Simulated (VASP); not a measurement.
# Sb2H8PtO4F12 (P1) in VASP: a series of runs

One crystal, Sb2H8PtO4F12, is run at these levels: PBE; tasks: single point.

All numbers are computed with VASP 6.6.1; they aren't measurements. Logs are shortened: lines on timing, memory, paths and dates and some standing lists are left out, and cuts for length are marked.

### Step 1. Starting point

The typed cell holds 27 atoms: a = 5.064 Å, b = 7.887 Å, c = 8.624 Å, α = 69.40°, β = 83.77°, γ = 75.82°.

The cell comes from a database or a generator and needn't be the stable form of this composition.

### Step 2. Single point, PBE

INCAR

```
PREC = Accurate
ENCUT = 520
EDIFF = 1E-6
ISMEAR = -1
SIGMA = 0.05
LREAL = Auto
LASPH = T
NELM = 100
ALGO = Normal
ISIF = 2
LWAVE = F
LCHARG = F
GGA = PE
NBANDS = 87
```

KPOINTS

```
regular mesh
0
Gamma
  2 1 1
```

POSCAR

```
Sb2H8PtO4F12
1.0
    5.0639660000      0.0000000000      0.0000000000
    1.9327960000      7.6468830000      0.0000000000
    0.9353400000      2.8930220000      8.0697540000
Sb H Pt O F
2 8 1 4 12
Direct
    0.3568923069      0.3281014693      0.3227235923
    0.6989626025      0.6626035683      0.6706648059
    0.5678713431      0.7892038994      0.0736081918
    0.8551517340      0.6712316987      0.1437838130
    0.1780078134      0.8046421758      0.3011368128
    1.0269681402      0.0137526048      0.3054368200
   -0.1682407645      0.9741504191      0.7320669255
    0.9255282118      0.1386729271      0.6550881229
    0.1454327145      0.3081795645      0.8279186701
    0.2490330956      0.1912968647      1.0307129561
   -0.0609568530      0.0094337073      0.0127761020
    0.7488067708      0.7922666439      0.0769540187
    0.1285161313      0.9432386199      0.2325473614
    0.8144077507      0.0777784035      0.7635053064
    0.1523747499      0.1950660390      0.9296689837
    0.1877123666      0.3337316931      0.1276494922
    0.5850213029      0.4797797577      0.1564731713
    0.6004524539      0.1155989346      0.2911241161
    0.1422524238      0.5572859752      0.3027973343
    0.5822682676      0.6493965479      0.4856653623
    0.0995502320      0.1759362266      0.4383776755
    0.9442004945      0.8103989492      0.5629663556
    0.5241804305      0.3366076929      0.5204247862
    0.9560655080      0.4555412563      0.6722137998
    0.4371193937      0.8800844074      0.6751754762
    0.4906045971      0.5155842884      0.8110160483
    0.8614083733      0.6514974945      0.8613397633
```

Potentials or basis: VASP PAW PBE potentials, release 64 (Sb, H, Pt, O, F).

Started as:

```sh
> cat potpaw_PBE.64/Sb/POTCAR potpaw_PBE.64/H/POTCAR potpaw_PBE.64/Pt/POTCAR potpaw_PBE.64/O/POTCAR potpaw_PBE.64/F/POTCAR > POTCAR
> mpirun -np 1 vasp_std > vasp.out
```

OUTCAR:

```text
PREC = Accurate
   ENCUT = 520
   EDIFF = 1E-6
   ISMEAR = -1
   LREAL = Auto
   LASPH = T
   NELM = 100
   ISIF = 2
   GGA = PE

 ion  position               nearest neighbor table
   1  0.357  0.328  0.323-  19 1.83  18 1.91  21 1.94  16 1.95  17 1.98  23 2.01
   2  0.699  0.663  0.671-  20 1.80  26 1.80  24 1.82  22 1.86  27 1.88  25 1.90
   3  0.568  0.789  0.074-  12 0.93
   4  0.855  0.671  0.144-  12 0.98
   5  0.178  0.805  0.301-  13 1.02
   6  0.027  0.014  0.305-  13 1.00
   7  0.832  0.974  0.732-  14 0.93
   8  0.926  0.139  0.655-  14 1.06
   9  0.145  0.308  0.828-  15 1.00
  10  0.249  0.191  0.031-  15 1.03
  11  0.939  0.009  0.013-  15 1.92  12 2.05  13 2.06  14 2.15
  12  0.749  0.792  0.077-   3 0.93   4 0.98  11 2.05
  13  0.129  0.943  0.233-   6 1.00   5 1.02  11 2.06
  14  0.814  0.078  0.764-   7 0.93   8 1.06  11 2.15
  15  0.152  0.195  0.930-   9 1.00  10 1.03  11 1.92
  16  0.188  0.334  0.128-   1 1.95
  17  0.585  0.480  0.156-   1 1.98
  18  0.600  0.116  0.291-   1 1.91
  19  0.142  0.557  0.303-   1 1.83
  20  0.582  0.649  0.486-   2 1.80
  21  0.100  0.176  0.438-   1 1.94
  22  0.944  0.810  0.563-   2 1.86
  23  0.524  0.337  0.520-   1 2.01
  24  0.956  0.456  0.672-   2 1.82
  25  0.437  0.880  0.675-   2 1.90
  26  0.491  0.516  0.811-   2 1.80
  27  0.861  0.651  0.861-   2 1.88

  LATTYP: Found a triclinic cell.
 ALAT       =    11.2087052631
 B/A-ratio  =     0.4517886661
 C/A-ratio  =     1.7752698652
 COS(alpha) =     0.0132188008
 COS(beta)  =     0.6332060200
 COS(gamma) =     0.7311402885

  Lattice vectors:

 A1 = (  -8.1951360000,   7.6468830000,   0.0000000000)
 A2 = (  -5.0639660000,   0.0000000000,   0.0000000000)
 A3 = (  -0.2630340000,  18.1867880000,   8.0697540000)

Analysis of symmetry for initial positions (statically):
=====================================================================
 Subroutine PRICEL returns:
 Original cell was already a primitive cell.

 Routine SETGRP: Setting up the symmetry group for a
 triclinic supercell.

 Subroutine GETGRP returns: Found  1 space group operations
 (whereof  1 operations were pure point group operations)
 out of a pool of  2 trial point group operations.

The static configuration has the point symmetry C_1 .

Analysis of symmetry for dynamics (positions and initial velocities):
[... 148 lines left out ...]
   PSTRESS=    0.0 pullay stress
   NELECT =     136.0000    total number of electrons
   NUPDOWN=      -1.0000    fix difference up-down
   EMIN   =  10.00;   EMAX   =-10.00  energy-range for DOS
   EFERMI =   0.00;   METHOD = LEGACY
   ISMEAR =    -1;   SIGMA  =   0.05  broadening in eV -4-tet -1-fermi 0-gaus
   EFERMI_NEDOS =   21; number of points for ismear=-14 and -15
   IALGO  =     38    algorithm
   IMIX   =      4    mixing-type and parameters
     AMIX     =   0.40;   BMIX     =  1.00
     AMIX_MAG =   1.60;   BMIX_MAG =  1.00
  volume/ion in A,a.u.               =      11.57        78.10
  Fermi-wavevector in a.u.,A,eV,Ry     =   1.240631  2.344453 20.941615  1.539165
  Thomas-Fermi vector in A             =   2.375063
   LORBIT       =      0    0 simple, 1 ext, 2 COOP (PROOUT), +10 PAW based schemes
   GGA     = PE    functional components
   LHFCALC =     F    Hartree Fock is set to
   AEXX    =    0.0000 exact exchange contribution
   IVDW    =     0    specifies the selected vdW correction
   LEPSILON=     F    determine dielectric tensor
   LRPA    =     F    only Hartree local field effects (RPA)
 non-spin polarized calculation
  energy-cutoff  :      520.00
  volume of cell :      312.49
 maximum number of plane-waves:      8439
 NGX is ok and might be reduce to    40
   NGX = 19   NGY = 29   NGZ = 33

 number of electron     135.9999991 magnetization

 Free energy of the ion-electron system (eV)
  ---------------------------------------------------
  ext. energy  EPLUGINS =         0.00000000
  ---------------------------------------------------
  free energy    TOTEN  =      -123.95573548 eV

  energy without entropy =     -123.95573531  energy(sigma->0) =     -123.95573539

 E-fermi :   1.2049     XC(G=0):  -8.6514

 val. band max:        0.3853188333   @ k =   0.0000   0.0000   0.0000
 cond. band min:       2.0106635488   @ k =   0.0000   0.0000   0.0000
 fundamental gap:      1.6253447155
 Fermi energy:         1.2049139772

 k-point     1 :       0.0000    0.0000    0.0000
  band No.  band energies     occupation
      1     -24.2284      2.00000
      2     -23.8231      2.00000
      3     -23.4278      2.00000
      4     -22.8778      2.00000
      5     -22.7276      2.00000
      6     -22.6377      2.00000
[... 72 lines left out ...]
     79       8.8528      0.00000
     80       8.9807      0.00000

 k-point     2 :       0.5000   -0.0000    0.0000
  band No.  band energies     occupation
      1     -24.2084      2.00000
      2     -23.7973      2.00000
      3     -23.3906      2.00000
      4     -22.9154      2.00000
      5     -22.7112      2.00000
      6     -22.6594      2.00000
[... 72 lines left out ...]
     79       8.5566      0.00000
     80       8.7837      0.00000
 [bands above 80 left out]

------------------------ aborting loop because EDIFF is reached ----------------------------------------

  FORCE on cell =-STRESS in cart. coord.  units (eV):
  Direction    XX          YY          ZZ          XY          YZ          ZX
  --------------------------------------------------------------------------------------
  -------------------------------------------------------------------------------------
  Total       14.1136345     19.1607527      2.4753051     -0.7159981     -0.6240193     -1.7939678
  in kB       72.3625607     98.2398353     12.6912326     -3.6710214     -3.1994336     -9.1979214
  external PRESSURE =      61.0978762 kB  Pullay stress =       0.0000000 kB

 VOLUME and BASIS-vectors are now :
 -----------------------------------------------------------------------------
  energy-cutoff  :      520.00
  volume of cell :      312.49
      direct lattice vectors                 reciprocal lattice vectors
     5.063966000  0.000000000  0.000000000     0.197473680 -0.049912669 -0.004994772
     1.932796000  7.646883000  0.000000000     0.000000000  0.130772238 -0.046882093
     0.935340000  2.893022000  8.069754000     0.000000000  0.000000000  0.123919515

 POSITION                                       TOTAL-FORCE (eV/Angst)
 -----------------------------------------------------------------------------------
      2.74330      3.44260      2.60430         2.678581     -1.573646     -0.402069
      5.44750      7.00710      5.41210         0.263214      3.421553      1.831612
      4.46990      6.24790      0.59400        -2.562145     -0.032400     -0.161600
      5.76230      5.54880      1.16030        -0.339777      0.042606     -0.179966
      2.73830      7.02420      2.43010        -0.286510      1.468318     -0.700983
      0.44883      0.98880      2.46480         0.049633     -0.711489     -0.183781
[... 19 lines left out ...]
      4.23950      6.28890      6.54470        -2.661140     -1.453665      1.808011
      6.42700      7.47380      6.95080         0.604491      0.232408      0.557444
 -----------------------------------------------------------------------------------
    total drift:                                0.004595     -0.005687     -0.000632

  FREE ENERGIE OF THE ION-ELECTRON SYSTEM (eV)
  ---------------------------------------------------
  free  energy   TOTEN  =      -123.9557354800 eV

  energy  without entropy=     -123.9557353055  energy(sigma->0) =     -123.95573539
```

OSZICAR:

```text
N       E                     dE             d eps       ncg     rms          rms(c)
DAV:   1     0.104996512421E+04    0.10500E+04   -0.72378E+04   348   0.145E+03
DAV:   2    -0.532773873796E+02   -0.11032E+04   -0.10715E+04   408   0.352E+02
DAV:   3    -0.137283426587E+03   -0.84006E+02   -0.83322E+02   424   0.106E+02
DAV:   4    -0.138518086152E+03   -0.12347E+01   -0.12320E+01   400   0.139E+01
DAV:   5    -0.138540502262E+03   -0.22416E-01   -0.22407E-01   408   0.185E+00    0.325E+01
DAV:   6    -0.124243105165E+03    0.14297E+02   -0.52553E+01   392   0.281E+01    0.168E+01
DAV:   7    -0.124037732674E+03    0.20537E+00   -0.30804E+00   376   0.742E+00    0.878E+00
DAV:   8    -0.123956016236E+03    0.81716E-01   -0.24501E-01   424   0.271E+00    0.297E+00
DAV:   9    -0.123955353097E+03    0.66314E-03   -0.51872E-02   408   0.133E+00    0.511E-01
DAV:  10    -0.123955988982E+03   -0.63588E-03   -0.99503E-03   416   0.536E-01    0.302E-01
DAV:  11    -0.123955878134E+03    0.11085E-03   -0.16856E-03   416   0.263E-01    0.104E-01
DAV:  12    -0.123955786321E+03    0.91813E-04   -0.64760E-04   408   0.199E-01    0.360E-02
DAV:  13    -0.123955751109E+03    0.35212E-04   -0.34675E-04   416   0.114E-01    0.331E-02
DAV:  14    -0.123955737685E+03    0.13424E-04   -0.37408E-05   416   0.351E-02    0.193E-02
DAV:  15    -0.123955734974E+03    0.27111E-05   -0.84264E-06   440   0.249E-02    0.572E-03
DAV:  16    -0.123955735480E+03   -0.50615E-06   -0.63133E-06   392   0.151E-02
   1 F= -.12395574E+03 E0= -.12395574E+03  d E =-.174515E-06
```

It took 99 s on 1 thread of Intel Xeon Platinum 8488C (Sapphire Rapids), shared host; peak memory 0.4 GiB.

What came out:

```
Free energy            : -123.9557 eV
Pressure               : 6.1 GPa
Largest force          : 4.089 eV/Å
Band gap on the k mesh : 1.63 eV, direct
```

Forces in eV/Å, atoms in the order of the input:
```
Sb   2.679 -1.574 -0.402
Sb   0.263  3.422  1.832
H   -2.562 -0.032 -0.162
H   -0.340  0.043 -0.180
H   -0.287  1.468 -0.701
H    0.050 -0.711 -0.184
H   -1.071 -3.334  0.348
H   -0.672  0.809  2.207
H   -0.593 -0.126  0.503
H   -0.715  0.594 -1.795
Pt  -1.119 -1.700 -1.806
O    3.212  0.677  0.891
O   -0.274 -0.746  0.814
O    1.912  2.566 -1.011
O    2.488  0.227  1.051
F    0.112  0.573  0.719
F   -0.343 -0.378  1.172
F    0.382 -0.238  0.598
F   -1.655  2.741  0.088
F   -1.565 -0.296 -3.170
F    0.168  0.505  0.412
F    1.392  0.968 -1.524
F   -1.406 -1.350 -1.701
F    2.229 -3.421 -0.215
F   -0.229  0.534 -0.149
F   -2.661 -1.454  1.808
F    0.604  0.232  0.557
```

Levels at points of the mesh, in eV from the valence-band top:
```tsv
k point	band 65	band 66	band 67	band 68	band 69	band 70	band 71	band 72
(0.00, 0.00, 0.00)	-1.13	-0.64	-0.44	0.00	1.63	2.21	3.94	5.18
(0.50, 0.00, 0.00)	-1.14	-0.67	-0.41	-0.06	2.06	2.14	4.55	5.40
```

Caveat: the k mesh is coarse (spacing up to 0.87 Å⁻¹), so the values aren't converged; spin-orbit coupling is left out, which moves the levels of the heavy elements; an odd mesh through Γ misses points on the zone boundary, where band edges often lie; forces of over 1 eV/Å show positions far from the minimum, so gaps and moduli don't describe the material at rest.

(Continued in part 2 of 2.)
